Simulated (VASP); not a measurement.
# BIr (P-6m2) in VASP: single point with PBEsol

Aim: the single point of BIr with PBEsol.

Everything below comes from runs of VASP 6.6.1. Logs are shortened: lines on timing, memory, paths and dates and some standing lists are left out, and cuts for length are marked.

## (1) The cell of the first run

Symmetry: P-6m2, No. 187, hexagonal system. The conventional cell has a = 3.042 Å, b = 3.042 Å, c = 2.703 Å, α = 90.00°, β = 90.00°, γ = 120.00°. Within 2.9 Å of B (site symmetry -6m2) lie 6 Ir at 2.22 Å and 2 B at 2.70 Å. Within 2.9 Å of Ir (site symmetry -6m2) lie 6 B at 2.22 Å and 2 Ir at 2.70 Å.

## (2) Single point, PBEsol

INCAR reads:

```
PREC = Accurate ; ENCUT = 560
EDIFF = 1E-6 ; ISMEAR = -1
SIGMA = 0.15 ; LREAL = F
LASPH = T ; NELM = 120
ALGO = Normal ; ISIF = 2
LWAVE = F ; LCHARG = T
GGA = PS ; LELF = T
LVHAR = T ; NBANDS = 17
GGA_COMPAT = F
```

KPOINTS reads:

```
regular mesh
0
Gamma
  10 10 10
```

POSCAR reads:

```
BIr
1.0
    3.0421100000      0.0000000000      0.0000000000
   -1.5210500000      2.6345400000      0.0000000000
    0.0000000000      0.0000000000      2.7029700000
B Ir
1 1
Direct
    0.3333333333      0.6666666667      0.5000000000
    0.0000000000      0.0000000000      0.0000000000
```

Potentials or basis: VASP PAW PBE potentials, release 64 (B, Ir_sv_GW).

The run is started by

```sh
$ cat potpaw_PBE.64/B/POTCAR potpaw_PBE.64/Ir_sv_GW/POTCAR > POTCAR
$ mpirun -np 1 vasp_std > vasp.out
```

OUTCAR:

```text
PREC = Accurate
   ENCUT = 560
   EDIFF = 1E-6
   ISMEAR = -1
   LREAL = F
   LASPH = T
   NELM = 120
   ISIF = 2
   GGA = PS

 ion  position               nearest neighbor table
   1  0.333  0.667  0.500-   2 2.22   2 2.22   2 2.22   2 2.22   2 2.22   2 2.22
   2  0.000  0.000  0.000-   1 2.22   1 2.22   1 2.22   1 2.22   1 2.22   1 2.22

  LATTYP: Found a hexagonal cell.
 ALAT       =     3.0421100000
 C/A-ratio  =     0.8885181667

  Lattice vectors:

 A1 = (   3.0421100000,   0.0000000000,   0.0000000000)
 A2 = (  -1.5210500000,   2.6345400000,   0.0000000000)
 A3 = (   0.0000000000,   0.0000000000,   2.7029700000)

Analysis of symmetry for initial positions (statically):
=====================================================================
 Subroutine PRICEL returns:
 Original cell was already a primitive cell.

 Routine SETGRP: Setting up the symmetry group for a
 hexagonal supercell.

 Subroutine GETGRP returns: Found 12 space group operations
 (whereof 12 operations were pure point group operations)
 out of a pool of 24 trial point group operations.

The static configuration has the point symmetry D_3h.

Analysis of symmetry for dynamics (positions and initial velocities):
=====================================================================
 Subroutine PRICEL returns:
 Original cell was already a primitive cell.

 Routine SETGRP: Setting up the symmetry group for a
 hexagonal supercell.

 Subroutine GETGRP returns: Found 12 space group operations
 (whereof 12 operations were pure point group operations)
 out of a pool of 24 trial point group operations.

The dynamic configuration has the point symmetry D_3h.

 Subroutine INISYM returns: Found 12 space group operations
 (whereof 12 operations are pure point group operations),
 and found     1 'primitive' translations

----------------------------------------------------------------------------------------

                                     Primitive cell

  volume of cell :      21.6631

  direct lattice vectors                    reciprocal lattice vectors
     3.042110000  0.000000000  0.000000000     0.328719211  0.189785828  0.000000000
    -1.521050000  2.634540000  0.000000000     0.000000000  0.379572905  0.000000000
     0.000000000  0.000000000  2.702970000     0.000000000  0.000000000  0.369963411

  length of vectors
     3.042110000  3.042103567  2.702970000     0.379572102  0.379572905  0.369963411

  position of ions in fractional coordinates (direct lattice)
     0.333333333  0.666666667  0.500000000
     0.000000000  0.000000000  0.000000000

  ion indices of the primitive-cell ions
   primitive index   ion index
                 1           1
                 2           2

----------------------------------------------------------------------------------------

 KPOINTS: regular mesh

Automatic generation of k-mesh.
 Grid dimensions read from file:
 generate k-points for:   10   10   10

 Generating k-lattice:

  Cartesian coordinates                     Fractional coordinates (reciprocal lattice)
     0.032871921  0.018978583  0.000000000     0.100000000  0.000000000  0.000000000
     0.000000000  0.037957290  0.000000000     0.000000000  0.100000000  0.000000000
     0.000000000  0.000000000  0.036996341     0.000000000  0.000000000  0.100000000

  Length of vectors
     0.037957210  0.037957290  0.036996341

  Shift w.r.t. Gamma in fractional coordinates (k-lattice)
     0.000000000  0.000000000  0.000000000

 Subroutine IBZKPT returns following result:
 ===========================================

 Found     84 irreducible k-points:

 Following reciprocal coordinates:
            Coordinates               Weight
  0.000000  0.000000  0.000000      1.000000
  0.100000  0.000000  0.000000      6.000000
  0.200000  0.000000  0.000000      6.000000
  0.300000 -0.000000  0.000000      6.000000
  0.400000  0.000000  0.000000      6.000000
  0.500000  0.000000  0.000000      3.000000
[... 16 lines left out ...]
  0.300000  0.100000  0.100000     24.000000
  0.400000  0.100000  0.100000     24.000000
 [... further k-points ...]
   k-points           NKPTS =     84   k-points in BZ     NKDIM =     84   number of bands    NBANDS=     17
   number of dos      NEDOS =    301   number of ions     NIONS =      2
   total plane-waves  NPLWV =  13824
   dimension x,y,z NGX =    24 NGY =   24 NGZ =   24
   dimension x,y,z NGXF=    48 NGYF=   48 NGZF=   48
   ions per type =               1   1
   NGX,Y,Z   is equivalent  to a cutoff of  13.12, 13.12, 14.76 a.u.
   NGXF,Y,Z  is equivalent  to a cutoff of  26.23, 26.23, 29.52 a.u.
 SYSTEM =  unknown system
   PREC   = accura    normal or accurate (medium, high low for compatibility)
   ISTART =      0    job   : 0-new  1-cont  2-samecut
   ICHARG =      2    charge: 1-file 2-atom 10-const
   ISPIN  =      1    spin polarized calculation?
   LNONCOLLINEAR =      F non collinear calculations
   LSORBIT =      F    spin-orbit coupling
   LASPH  =      T    aspherical Exc in radial PAW
   ENCUT  =  560.0 eV  41.16 Ry    6.42 a.u.   5.87  5.87  5.22*2*pi/ulx,y,z
   NELM   =    120;   NELMIN=  2; NELMDL= -5     # of ELM steps
   EDIFF  = 0.1E-05   stopping-criterion for ELM
   LREAL  =      F    real-space projection
[... 7 lines left out ...]
   TEBEG  =    0.0;   TEEND  =   0.0 temperature during run
   PSTRESS=    0.0 pullay stress
   NELECT =      20.0000    total number of electrons
   NUPDOWN=      -1.0000    fix difference up-down
   EMIN   =  10.00;   EMAX   =-10.00  energy-range for DOS
   EFERMI =   0.00;   METHOD = LEGACY
   ISMEAR =    -1;   SIGMA  =   0.15  broadening in eV -4-tet -1-fermi 0-gaus
   EFERMI_NEDOS =   21; number of points for ismear=-14 and -15
   IALGO  =     38    algorithm
   IMIX   =      4    mixing-type and parameters
     AMIX     =   0.40;   BMIX     =  1.00
     AMIX_MAG =   1.60;   BMIX_MAG =  1.00
  volume/ion in A,a.u.               =      10.83        73.09
  Fermi-wavevector in a.u.,A,eV,Ry     =   1.594084  3.012382 34.573813  2.541104
  Thomas-Fermi vector in A             =   2.692213
   LORBIT       =      0    0 simple, 1 ext, 2 COOP (PROOUT), +10 PAW based schemes
   GGA     = PS    functional components
   LHFCALC =     F    Hartree Fock is set to
   AEXX    =    0.0000 exact exchange contribution
   IVDW    =     0    specifies the selected vdW correction
   LEPSILON=     F    determine dielectric tensor
   LRPA    =     F    only Hartree local field effects (RPA)
 non-spin polarized calculation
  energy-cutoff  :      560.00
  volume of cell :       21.66
 maximum number of plane-waves:       666
 NGX is ok and might be reduce to    24
   NGX = 11   NGY = 11   NGZ = 11

 number of electron      20.0000002 magnetization

 Free energy of the ion-electron system (eV)
  ---------------------------------------------------
  ext. energy  EPLUGINS =         0.00000000
  ---------------------------------------------------
  free energy    TOTEN  =       -17.88746468 eV

  energy without entropy =      -17.83057143  energy(sigma->0) =      -17.85901806

 E-fermi :  10.7051     XC(G=0): -13.6478

 val. band max:       10.6997890633   @ k =   0.4000   0.1000   0.5000
 cond. band min:      10.7316282083   @ k =   0.4000   0.1000   0.0000
 fundamental gap:      0.0318391450
 Fermi energy:        10.7050977114

 k-point     1 :       0.0000    0.0000    0.0000
  band No.  band energies     occupation
      1     -82.3032      2.00000
      2     -39.0903      2.00000
      3     -38.9574      2.00000
      4     -38.9574      2.00000
      5      -2.5346      2.00000
      6       4.3050      2.00000
[... 9 lines left out ...]
     16      24.5666      0.00000
     17      25.1241      0.00000

 k-point     2 :       0.1000    0.0000    0.0000
  band No.  band energies     occupation
      1     -82.3026      2.00000
      2     -39.0882      2.00000
      3     -38.9762      2.00000
      4     -38.9623      2.00000
      5      -2.3003      2.00000
      6       4.3304      2.00000
[... 9 lines left out ...]
     16      25.2083      0.00000
     17      26.4927      0.00000

 k-point     3 :       0.2000    0.0000    0.0000
  band No.  band energies     occupation
      1     -82.3001      2.00000
      2     -39.0827      2.00000
      3     -39.0242      2.00000
      4     -38.9742      2.00000
      5      -1.6370      2.00000
      6       4.2348      2.00000
[... 9 lines left out ...]
     16      26.8000      0.00000
     17      26.9001      0.00000

 k-point     4 :       0.3000   -0.0000    0.0000
  band No.  band energies     occupation
      1     -82.2979      2.00000
      2     -39.0845      2.00000
      3     -39.0764      2.00000
      4     -38.9896      2.00000
      5      -0.6744      2.00000
      6       3.8240      2.00000
[... 9 lines left out ...]
     16      25.5489      0.00000
     17      28.6853      0.00000

 k-point     5 :       0.4000    0.0000    0.0000
  band No.  band energies     occupation
      1     -82.2958      2.00000
      2     -39.1326      2.00000
      3     -39.0714      2.00000
      4     -39.0014      2.00000
      5       0.3125      2.00000
      6       3.3954      2.00000
[... 9 lines left out ...]
     16      26.4361      0.00000
     17      29.0584      0.00000

 k-point     6 :       0.5000    0.0000    0.0000
  band No.  band energies     occupation
      1     -82.2949      2.00000
      2     -39.1508      2.00000
      3     -39.0691      2.00000
      4     -39.0060      2.00000
      5       0.7882      2.00000
      6       3.2006      2.00000
[... 9 lines left out ...]
     16      27.3901      0.00000
     17      29.2884      0.00000

 k-point     7 :       0.1000    0.1000    0.0000
  band No.  band energies     occupation
      1     -82.3008      2.00000
      2     -39.0844      2.00000
      3     -39.0080      2.00000
      4     -38.9717      2.00000
      5      -1.8501      2.00000
      6       4.2962      2.00000
[... 9 lines left out ...]
     16      26.2764      0.00000
     17      27.1067      0.00000

 k-point     8 :       0.2000    0.1000    0.0000
  band No.  band energies     occupation
      1     -82.2986      2.00000
      2     -39.0785      2.00000
      3     -39.0593      2.00000
      4     -38.9887      2.00000
      5      -1.0245      2.00000
      6       3.9945      2.00000
[... 9 lines left out ...]
     16      26.2059      0.00000
     17      28.0724      0.00000
[... 203 lines left out ...]
      1     -82.2935      2.00000
      2     -39.1277      2.00000
      3     -39.1156      2.00000
      4     -38.9970      2.00000
      5       0.5207      2.00000
      6       3.4726      2.00000
[... 9 lines left out ...]
     16      26.5029      0.00000
     17      29.4254      0.00000

 k-point    20 :       0.5000    0.0000    0.1000
  band No.  band energies     occupation
      1     -82.2925      2.00000
      2     -39.1455      2.00000
      3     -39.1135      2.00000
      4     -39.0015      2.00000
      5       0.9990      2.00000
      6       3.2358      2.00000
[... 9 lines left out ...]
     16      27.1881      0.00000
     17      29.2841      0.00000

 k-point    21 :       0.1000    0.1000    0.1000
  band No.  band energies     occupation
      1     -82.2986      2.00000
      2     -39.1295      2.00000
      3     -39.0036      2.00000
      4     -38.9675      2.00000
      5      -1.6065      2.00000
      6       4.4670      2.00000
[... 9 lines left out ...]
     16      26.0751      0.00000
     17      27.4091      0.00000

 k-point    22 :       0.2000    0.1000    0.1000
  band No.  band energies     occupation
      1     -82.2963      2.00000
      2     -39.1234      2.00000
      3     -39.0545      2.00000
      4     -38.9842      2.00000
      5      -0.7951      2.00000
      6       4.1534      2.00000
[... 9 lines left out ...]
     16      26.3932      0.00000
     17      27.3482      0.00000

 k-point    23 :       0.3000    0.1000    0.1000
  band No.  band energies     occupation
      1     -82.2942      2.00000
      2     -39.1176      2.00000
      3     -39.1050      2.00000
      4     -39.0011      2.00000
      5       0.2052      2.00000
      6       3.6743      2.00000
[... 9 lines left out ...]
     16      25.8021      0.00000
     17      28.3311      0.00000

 k-point    24 :       0.4000    0.1000    0.1000
  band No.  band energies     occupation
      1     -82.2926      2.00000
      2     -39.1355      2.00000
      3     -39.1136      2.00000
      4     -39.0116      2.00000
      5       1.0266      2.00000
      6       3.2939      2.00000
[... 9 lines left out ...]
     16      26.6815      0.00000
     17      28.8615      0.00000

 [... further k-points ...]

------------------------ aborting loop because EDIFF is reached ----------------------------------------

  FORCE on cell =-STRESS in cart. coord.  units (eV):
  Direction    XX          YY          ZZ          XY          YZ          ZX
  --------------------------------------------------------------------------------------
  -------------------------------------------------------------------------------------
  Total       -0.9202410     -0.9202378     -0.7097047     -0.0000017      0.0000000      0.0000000
  in kB      -68.0598856    -68.0596509    -52.4888857     -0.0001292      0.0000000      0.0000000
  external PRESSURE =     -62.8694741 kB  Pullay stress =       0.0000000 kB

 VOLUME and BASIS-vectors are now :
 -----------------------------------------------------------------------------
  energy-cutoff  :      560.00
  volume of cell :       21.66
      direct lattice vectors                 reciprocal lattice vectors
     3.042110000  0.000000000  0.000000000     0.328719211  0.189785828  0.000000000
    -1.521050000  2.634540000  0.000000000     0.000000000  0.379572905  0.000000000
     0.000000000  0.000000000  2.702970000     0.000000000  0.000000000  0.369963411

 POSITION                                       TOTAL-FORCE (eV/Angst)
 -----------------------------------------------------------------------------------
      0.00000      1.75636      1.35149         0.000000      0.000000      0.000000
      0.00000      0.00000      0.00000         0.000000      0.000000      0.000000
 -----------------------------------------------------------------------------------
    total drift:                               -0.000043     -0.000039      0.000000

  FREE ENERGIE OF THE ION-ELECTRON SYSTEM (eV)
  ---------------------------------------------------
  free  energy   TOTEN  =       -17.8874646833 eV

  energy  without entropy=      -17.8305714270  energy(sigma->0) =      -17.85901806
```

It took 26 s on 1 thread of Intel Xeon Platinum 8259CL at 2.50GHz (Skylake/Cascade Lake), shared host; peak memory 0.17 GiB.

Results:

| Quantity | Value |
| --- | --- |
| Free energy | -17.8875 eV |
| Pressure | -6.3 GPa |
| Band gap on the k mesh | zero (bands 10 and 11 overlap by 1.10 eV) |

Caveat: the cell stands under tension; the PAW data sets were made with another functional, which shifts forces and pressure a little; spin-orbit coupling is left out, which moves the levels of the heavy elements.

The gap in the log of VASP goes by the Fermi energy; the results here count the filled bands.